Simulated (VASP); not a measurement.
# Sr2Fe2S2OF2: what a Hubbard U does to the moments

How do the moments of Sr2Fe2S2OF2 change with U? The starting structure is a measured crystal structure from the Crystallography Open Database. The reference starts from antiferromagnetic moments, in one pattern that fits into this cell.

Calculated with VASP 6.6.1; Kohn-Sham DFT with plane waves and PAW; PBEsol, PBEsol+U (Fe d 2 eV), PBEsol+U (Fe d 4 eV) and PBEsol+U (Fe d 6 eV).

### Step 1. The structure

It takes space group I4/mmm (No. 139, tetragonal). The conventional cell has a = 4.040 Å, b = 4.040 Å, c = 17.998 Å, α = 90.00°, β = 90.00°, γ = 90.00°. Nearest to Sr lie 4 F at 2.47 Å and 1 O at 3.08 Å and 4 S at 3.18 Å. Nearest to Fe lie 2 O at 2.02 Å and 4 S at 2.63 Å. Nearest to S lie 4 Fe at 2.63 Å and 4 Sr at 3.18 Å. Nearest to F lie 4 Sr at 2.47 Å. Nearest to O lie 4 Fe at 2.02 Å and 2 Sr at 3.08 Å. Farther neighbours and most contacts between anions are not listed.

### Step 2. Run with PBEsol

PBEsol restores the gradient expansion of exchange and is tuned for the cells of solids.

Input file INCAR:

```
SYSTEM = Sr2Fe2S2OF2
PREC = Accurate
ENCUT = 480
EDIFF = 1E-07
NELM = 200
ISMEAR = 0
SIGMA = 0.05
LREAL = .FALSE.
ALGO = Normal
GGA = PS
NBANDS = 47
ISPIN = 2
MAGMOM = 0 0 3.6 -3.6 0 0 0 0 0
LASPH = .TRUE.
LMAXMIX = 4
LORBIT = 11
LWAVE = .FALSE.
LCHARG = .FALSE.
KPAR = 8
```

Input file POSCAR:

```
Sr2Fe2S2OF2
1.0
    0.0000000000     -4.0400000000      0.0000000000
   -4.0400000000      0.0000000000      0.0000000000
    2.0200000000     -2.0200000000     -8.9990000000
Sr Fe S F O
2 2 2 2 1
Direct
    0.3290000000      0.6710000000      0.3420000000
    0.6710000000      0.3290000000      0.6580000000
    0.5000000000      0.0000000000      0.0000000000
    0.0000000000      0.5000000000      0.0000000000
    0.9061900000      0.0938100000      0.1876200000
    0.0938100000      0.9061900000      0.8123800000
    0.7500000000      0.7500000000      0.5000000000
    0.2500000000      0.2500000000      0.5000000000
    0.5000000000      0.5000000000      0.0000000000
```

Input file KPOINTS:

```
Automatic mesh
0
Gamma
8 8 8
0 0 0
```

PAW data sets: Sr_sv, Fe, S, F and O (PBE family, release 64).

Run with:

```
> mpirun -np 8 vasp_std
```

What it wrote:

```text
[banner, memory and clock lines left out]
running    8 mpi-ranks, on    1 nodes
 distrk:  each k-point on    1 cores,    8 groups
 distr:  one band on    1 cores,    1 groups

 POSCAR found type information on POSCAR SrFeS F O
 POSCAR found :  5 types and       9 ions
|                                                                             |
|           W    W    AA    RRRRR   N    N  II  N    N   GGGG   !!!           |
|           W    W   A  A   R    R  NN   N  II  NN   N  G    G  !!!           |
|           W    W  A    A  R    R  N N  N  II  N N  N  G       !!!           |
|           W WW W  AAAAAA  RRRRR   N  N N  II  N  N N  G  GGG   !            |
|           WW  WW  A    A  R   R   N   NN  II  N   NN  G    G                |
|           W    W  A    A  R    R  N    N  II  N    N   GGGG   !!!           |
|                                                                             |
|     For optimal performance we recommend to set                             |
|       NCORE = 2 up to number-of-cores-per-socket                            |
|     NCORE specifies how many cores store one orbital (NPAR=cpu/NCORE).      |
|     This setting can greatly improve the performance of VASP for DFT.       |
|     The default, NCORE=1 might be grossly inefficient on modern             |
|     multi-core architectures or massively parallel machines. Do your        |
|     Unfortunately you need to use the default for GW and RPA                |
|     calculations (for HF NCORE is supported but not extensively tested      |
|     yet).                                                                   |
|                                                                             |

|                                                                             |
|               ----> ADVICE to this user running VASP <----                  |
|                                                                             |
|     You enforced a specific xc type in the INCAR file but a different       |
|     [... a line on the potential file left out ...]
|     I HOPE YOU KNOW WHAT YOU ARE DOING!                                     |
|                                                                             |

 LDA part: xc-table for (Slater+PW92), standard interpolation
 POSCAR, INCAR and KPOINTS ok, starting setup
 FFT: planning ... GRIDC
 FFT: planning ... GRID_SOFT
 FFT: planning ... GRID
 WAVECAR not read
 entering main loop
       N       E                     dE             d eps       ncg     rms          rms(c)
DAV:   1     0.687856620231E+03    0.68786E+03   -0.29183E+04 11092   0.137E+03
DAV:   2     0.298654161091E+02   -0.65799E+03   -0.61718E+03 11605   0.376E+02
DAV:   3    -0.579366631509E+02   -0.87802E+02   -0.85611E+02 13898   0.152E+02
DAV:   4    -0.646788718856E+02   -0.67422E+01   -0.66797E+01 17640   0.383E+01
DAV:   5    -0.650182399942E+02   -0.33937E+00   -0.33870E+00 18271   0.726E+00    0.340E+01
DAV:   6    -0.673131222818E+02   -0.22949E+01   -0.10430E+02 15313   0.743E+01    0.526E+01
DAV:   7    -0.573829924366E+02    0.99301E+01   -0.63968E+01 15448   0.849E+01    0.186E+01
DAV:   8    -0.582278547721E+02   -0.84486E+00   -0.79404E+00 14707   0.117E+01    0.921E+00
DAV:   9    -0.576985100625E+02    0.52934E+00   -0.13432E+00 17886   0.123E+01    0.251E+00
DAV:  10    -0.576935496723E+02    0.49604E-02   -0.52634E-01 16368   0.450E+00    0.137E+00
DAV:  11    -0.576929452881E+02    0.60438E-03   -0.50663E-02 17476   0.132E+00    0.869E-01
DAV:  12    -0.576927373054E+02    0.20798E-03   -0.67746E-03 17241   0.514E-01    0.588E-01
DAV:  13    -0.576911040133E+02    0.16333E-02   -0.52014E-03 16841   0.577E-01    0.322E-01
DAV:  14    -0.576907320632E+02    0.37195E-03   -0.16362E-03 16673   0.283E-01    0.210E-01
DAV:  15    -0.576912735470E+02   -0.54148E-03   -0.41189E-04 16040   0.157E-01    0.199E-01
DAV:  16    -0.576911451315E+02    0.12842E-03   -0.79023E-04 15513   0.236E-01    0.556E-02
DAV:  17    -0.576911431996E+02    0.19319E-05   -0.15272E-04 17544   0.662E-02    0.308E-02
DAV:  18    -0.576911421375E+02    0.10621E-05   -0.17234E-05 15736   0.305E-02    0.153E-02
DAV:  19    -0.576911417364E+02    0.40109E-06   -0.45195E-06 16496   0.189E-02    0.731E-03
DAV:  20    -0.576911416224E+02    0.11396E-06   -0.14284E-06 16392   0.999E-03    0.283E-03
DAV:  21    -0.576911416554E+02   -0.32963E-07   -0.39206E-07 13226   0.299E-03
   1 F= -.57691142E+02 E0= -.57685680E+02  d E =-.109241E-01  mag=    -0.0000
```

The job ended after 3.5 min (8 MPI ranks of Intel Xeon Platinum 8488C (Sapphire Rapids), shared host; peak memory 5.5 GiB).

The logs omit lines about the potential files and the build; timing stands in the text.

From OUTCAR (step 2):

```text
ion  position               nearest neighbor table
   1  0.329  0.671  0.342-   8 2.47   7 2.47   8 2.47   7 2.47   9 3.08   5 3.18   5 3.18   5 3.18
                             5 3.18   4 3.68   3 3.68   3 3.68   4 3.68   2 4.03   2 4.03   2 4.03
   2  0.671  0.329  0.658-   8 2.47   7 2.47   8 2.47   7 2.47   9 3.08   6 3.18   6 3.18   6 3.18
                             6 3.18   3 3.68   4 3.68   4 3.68   3 3.68   1 4.03   1 4.03   1 4.03
   3  0.500  0.000  0.000-   9 2.02   9 2.02   6 2.63   5 2.63   6 2.63   5 2.63   4 2.86   4 2.86
                             4 2.86   4 2.86   2 3.68   1 3.68   2 3.68   1 3.68
   4  0.000  0.500  0.000-   9 2.02   9 2.02   6 2.63   5 2.63   6 2.63   5 2.63   3 2.86   3 2.86
                             3 2.86   3 2.86   1 3.68   2 3.68   1 3.68   2 3.68
   5  0.906  0.094  0.188-   3 2.63   4 2.63   4 2.63   3 2.63   1 3.18   1 3.18   1 3.18   1 3.18

  LATTYP: Found a body centered tetragonal cell.
 ALAT       =     4.0400000000
 C/A-ratio  =     4.4549504950

 Subroutine GETGRP returns: Found 16 space group operations
 (whereof 16 operations were pure point group operations)

The static configuration has the point symmetry D_4h.

 Found     59 irreducible k-points:

   k-points           NKPTS =     59   k-points in BZ     NKDIM =     59   number of bands    NBANDS=     47

   dimension x,y,z NGX =    30 NGY =   30 NGZ =   70
   dimension x,y,z NGXF=    60 NGYF=   60 NGZF=  140

   ENCUT  =  480.0 eV  35.28 Ry    5.94 a.u.   7.22  7.22 16.87*2*pi/ulx,y,z

   NELECT =      68.0000    total number of electrons

 k-points in reciprocal lattice and weights: Automatic mesh
   0.00000000  0.00000000  0.00000000       0.002
   0.12500000  0.00000000  0.00000000       0.016
   0.25000000  0.00000000  0.00000000       0.016
   0.37500000  0.00000000  0.00000000       0.016
   0.50000000  0.00000000  0.00000000       0.008
   0.12500000  0.12500000  0.00000000       0.008
   0.25000000  0.12500000  0.00000000       0.031
   0.37500000  0.12500000  0.00000000       0.031
   0.50000000  0.12500000  0.00000000       0.031
[...]
-0.12500000  0.12500000  0.37500000       0.008
   0.00000000  0.00000000  0.50000000       0.002

 average (electrostatic) potential at core
       1 -36.1944       2 -36.1944       3 -45.4669       4 -45.4669       5 -87.1216
       6 -87.1216       7 -75.7483       8 -75.7483       9 -72.2533

 E-fermi :   4.2966

 spin component 1
 k-point     1 :       0.0000    0.0000    0.0000
  band No.  band energies     occupation
    ...
     30       2.0866      1.00000
     31       2.3060      1.00000
     32       2.4612      1.00000
     33       3.3921      1.00000
     34       3.8764      1.00000
     35       4.4620      0.00000
     36       4.6239      0.00000
     37       5.0817      0.00000
     38       5.8403      0.00000
     39       6.6125      0.00000
    ...

 k-point     2 :       0.1250    0.0000    0.0000
  band No.  band energies     occupation
    ...
     30       2.1234      1.00000
     31       2.2846      1.00000
     32       2.4421      1.00000
     33       3.2515      1.00000
     34       3.8803      1.00000
     35       4.5154      0.00000
     36       4.5979      0.00000
     37       5.2737      0.00000
     38       5.8190      0.00000
     39       7.1177      0.00000
    ...

 k-point     3 :       0.2500    0.0000    0.0000
  band No.  band energies     occupation
    ...
     30       2.1949      1.00000
     31       2.1969      1.00000
     32       2.2592      1.00000
     33       3.1322      1.00000
     34       3.8829      1.00000
     35       4.6467      0.00000
     36       4.7587      0.00000
     37       5.6394      0.00000
     38       5.7682      0.00000
     39       7.6948      0.00000
    ...

 k-point     4 :       0.3750    0.0000    0.0000
  band No.  band energies     occupation
    ...
     30       1.8712      1.00000
     31       2.2530      1.00000
     32       2.2712      1.00000
     33       3.2816      1.00000
     34       3.8921      1.00000
     35       4.7811      0.00000
     36       5.0284      0.00000
     37       5.7185      0.00000
     38       5.9260      0.00000
     39       7.3695      0.00000
    ...

 k-point     5 :       0.5000    0.0000    0.0000
  band No.  band energies     occupation
    ...
     30       1.7462      1.00000
     31       2.2720      1.00000
     32       2.2790      1.00000
     33       3.3852      1.00000
     34       3.9002      1.00000
     35       4.8376      0.00000
     36       5.1600      0.00000
     37       5.6982      0.00000
     38       6.0321      0.00000
     39       7.1618      0.00000
    ...

 k-point     6 :       0.1250    0.1250    0.0000
  band No.  band energies     occupation
    ...
     30       2.2437      1.00000
     31       2.4375      1.00000
     32       2.6304      1.00000
     33       3.2539      1.00000
     34       4.0646      1.00000
     35       4.4974      0.00000
     36       4.5489      0.00000
     37       5.3240      0.00000
     38       5.6056      0.00000
     39       7.3667      0.00000
    ...

  Total       -5.3553241     -5.3553241     -3.6032266      0.0000000     -0.0000000     -0.0000000
  in kB      -58.4170144    -58.4170144    -39.3047623      0.0000000     -0.0000000     -0.0000000
  external PRESSURE =     -52.0462637 kB  Pullay stress =       0.0000000 kB

  energy-cutoff  :      480.00
  volume of cell :      146.88
      direct lattice vectors                 reciprocal lattice vectors
     0.000000000 -4.040000000  0.000000000     0.000000000 -0.247524752  0.055561729
    -4.040000000  0.000000000  0.000000000    -0.247524752  0.000000000 -0.055561729
     2.020000000 -2.020000000 -8.999000000     0.000000000  0.000000000 -0.111123458

 POSITION                                       TOTAL-FORCE (eV/Angst)
 -----------------------------------------------------------------------------------
     -2.02000     -2.02000     -3.07766        -0.000000      0.000000      0.114812
      0.00000     -4.04000     -5.92134         0.000000     -0.000000     -0.114812
      0.00000     -2.02000      0.00000         0.000000      0.000000     -0.000000
     -2.02000      0.00000      0.00000         0.000000      0.000000     -0.000000
      0.00000     -4.04000     -1.68839         0.000000      0.000000      0.483979
     -2.02000     -2.02000     -7.31061         0.000000      0.000000     -0.483979
     -2.02000     -4.04000     -4.49950        -0.000000      0.000000     -0.000000
      0.00000     -2.02000     -4.49950         0.000000     -0.000000     -0.000000
     -2.02000     -2.02000      0.00000         0.000000      0.000000     -0.000000
 -----------------------------------------------------------------------------------
    total drift:                               -0.000000     -0.000000     -0.000000

  FREE ENERGIE OF THE ION-ELECTRON SYSTEM (eV)
  ---------------------------------------------------
  free  energy   TOTEN  =       -57.6911416554 eV

  energy  without entropy=      -57.6802175617  energy(sigma->0) =      -57.68567961

 total charge
# of ion       s       p       d       tot
------------------------------------------
    1        1.998   5.757   0.194   7.950
    2        1.998   5.757   0.194   7.950
    3        0.317   0.374   6.120   6.811
    4        0.317   0.374   6.120   6.811
    5        1.317   2.369   0.000   3.686
    6        1.317   2.369   0.000   3.686
    7        1.739   4.366   0.000   6.105
    8        1.739   4.366   0.000   6.105
    9        1.558   3.418   0.000   4.976
--------------------------------------------------
tot         12.300  29.151  12.628  54.079

 magnetization (x)
# of ion       s       p       d       tot
------------------------------------------
    1        0.000   0.000   0.000   0.000
    2        0.000   0.000   0.000   0.000
    3        0.022   0.021   3.175   3.218
    4       -0.022  -0.021  -3.175  -3.218
    5        0.000   0.000   0.000   0.000
    6        0.000   0.000   0.000   0.000
    7        0.000   0.000   0.000   0.000
    8        0.000   0.000   0.000   0.000
    9        0.000   0.000   0.000   0.000
--------------------------------------------------
tot          0.000   0.000   0.000   0.000

[... 6 further parts left out ...]
```

Another run with the same input but another start ends lower by 17 meV an atom, with moments of up to 3.4 μB and 7.9 μB a cell; so the state that PBEsol gives here isn't the lowest.

The PAW data sets were made with PBE, which is usual practice but a small mismatch for other functionals. At this level the cell is under a tension of 5.2 GPa, so at these settings it is away from equilibrium.

PBEsol: the moments inside the Fe spheres have a mean size of 3.22 μB, and the cell carries 0.00 μB, with no gap.

### Step 3. Run with PBEsol+U (Fe d 2 eV)

The U is chosen by hand, not computed for this crystal, and pushes the named shell towards whole occupations. Against step 2 the input has LDAU = .TRUE., LDAUTYPE = 2, LDAUL = -1 2 -1 -1 -1, LDAUU = 0 2 0 0 0, LDAUJ = 0 0 0 0 0 and LDAUPRINT = 1.

Changes to INCAR since step 2:

```diff
@@ -13,2 +13,8 @@
 MAGMOM = 0 0 3.6 -3.6 0 0 0 0 0
+LDAU = .TRUE.
+LDAUTYPE = 2
+LDAUL = -1 2 -1 -1 -1
+LDAUU = 0 2 0 0 0
+LDAUJ = 0 0 0 0 0
+LDAUPRINT = 1
 LASPH = .TRUE.
```

POSCAR is that of step 2.

KPOINTS is that of step 2.

Run with:

```
> mpirun -np 8 vasp_std
```

What it wrote:

```text
[banner, memory and clock lines left out]
running    8 mpi-ranks, on    1 nodes
[...]
[... a notice as in an earlier step ...]

 [... a notice as in an earlier step ...]

 LDA part: xc-table for (Slater+PW92), standard interpolation
 POSCAR, INCAR and KPOINTS ok, starting setup
[...]
entering main loop
       N       E                     dE             d eps       ncg     rms          rms(c)
DAV:   1     0.689093069305E+03    0.68909E+03   -0.29248E+04 11092   0.137E+03
DAV:   2     0.332679884801E+02   -0.65583E+03   -0.61604E+03 11563   0.376E+02
DAV:   3    -0.549970327684E+02   -0.88265E+02   -0.86248E+02 13644   0.153E+02
DAV:   4    -0.618446074107E+02   -0.68476E+01   -0.67752E+01 17624   0.388E+01
[...]
DAV:  17    -0.560302601435E+02   -0.84321E-06   -0.48095E-06 16649   0.183E-02    0.520E-03
DAV:  18    -0.560302604510E+02   -0.30747E-06   -0.12135E-06 16443   0.689E-03    0.265E-03
DAV:  19    -0.560302604074E+02    0.43507E-07   -0.16544E-07 10177   0.487E-03
   1 F= -.56030260E+02 E0= -.56030260E+02  d E =-.250436E-20  mag=     0.0000
```

Run time: 3.7 min. Hardware: 8 MPI ranks; peak memory 5.5 GiB; 23 min of CPU time.

Parts of OUTCAR (step 3):

```text
  Total       -3.0571570     -3.0571570     -2.4389255      0.0000000     -0.0000000      0.0000000
  in kB      -33.3481192    -33.3481192    -26.6043187      0.0000000     -0.0000000      0.0000000
  external PRESSURE =     -31.1001857 kB  Pullay stress =       0.0000000 kB

 POSITION                                       TOTAL-FORCE (eV/Angst)
 -----------------------------------------------------------------------------------
     -2.02000     -2.02000     -3.07766        -0.000000      0.000000      0.030944
      0.00000     -4.04000     -5.92134         0.000000     -0.000000     -0.030944
      0.00000     -2.02000      0.00000        -0.000000      0.000000      0.000000
     -2.02000      0.00000      0.00000        -0.000000      0.000000      0.000000
      0.00000     -4.04000     -1.68839         0.000000     -0.000000      0.262653
     -2.02000     -2.02000     -7.31061        -0.000000      0.000000     -0.262653
     -2.02000     -4.04000     -4.49950         0.000000     -0.000000      0.000000
      0.00000     -2.02000     -4.49950        -0.000000      0.000000      0.000000
     -2.02000     -2.02000      0.00000        -0.000000      0.000000      0.000000
 -----------------------------------------------------------------------------------
    total drift:                               -0.000000     -0.000000     -0.000000

  FREE ENERGIE OF THE ION-ELECTRON SYSTEM (eV)
  ---------------------------------------------------
  free  energy   TOTEN  =       -56.0302604074 eV

  energy  without entropy=      -56.0302604074  energy(sigma->0) =      -56.03026041

 magnetization (x)
# of ion       s       p       d       tot
------------------------------------------
    1        0.000   0.000   0.000   0.000
    2        0.000   0.000   0.000   0.000
    3        0.026   0.024   3.435   3.485
    4       -0.026  -0.024  -3.435  -3.485
    5        0.000   0.000   0.000   0.000
    6        0.000   0.000   0.000   0.000
    7        0.000   0.000   0.000   0.000
    8        0.000   0.000   0.000   0.000
    9        0.000   0.000   0.000   0.000
--------------------------------------------------
tot          0.000  -0.000   0.000  -0.000

[... 2 parts as in an earlier step ...]

[... 1 further part left out ...]
[key lines of the parts left out:]
E-fermi :   3.9316
```

PBEsol+U (Fe d 2 eV): the moments inside the Fe spheres have a mean size of 3.48 μB, and the cell carries 0.00 μB, with a gap of 1.24 eV on the mesh.

[end of part 1 of 2]

[Lines on the potential files, build, host, timing and source positions are cut from VASP's logs without a mark.]

[Logs are printed without paths, hosts, clocks, repeated set-up lines and the standing remarks that a program may print on its own settings, such as how far it seeks lower states.]

[Hosts, paths, dates, database ids (printed as entryN), source tags and the programs' standing remarks are cut or masked in the printed files.]
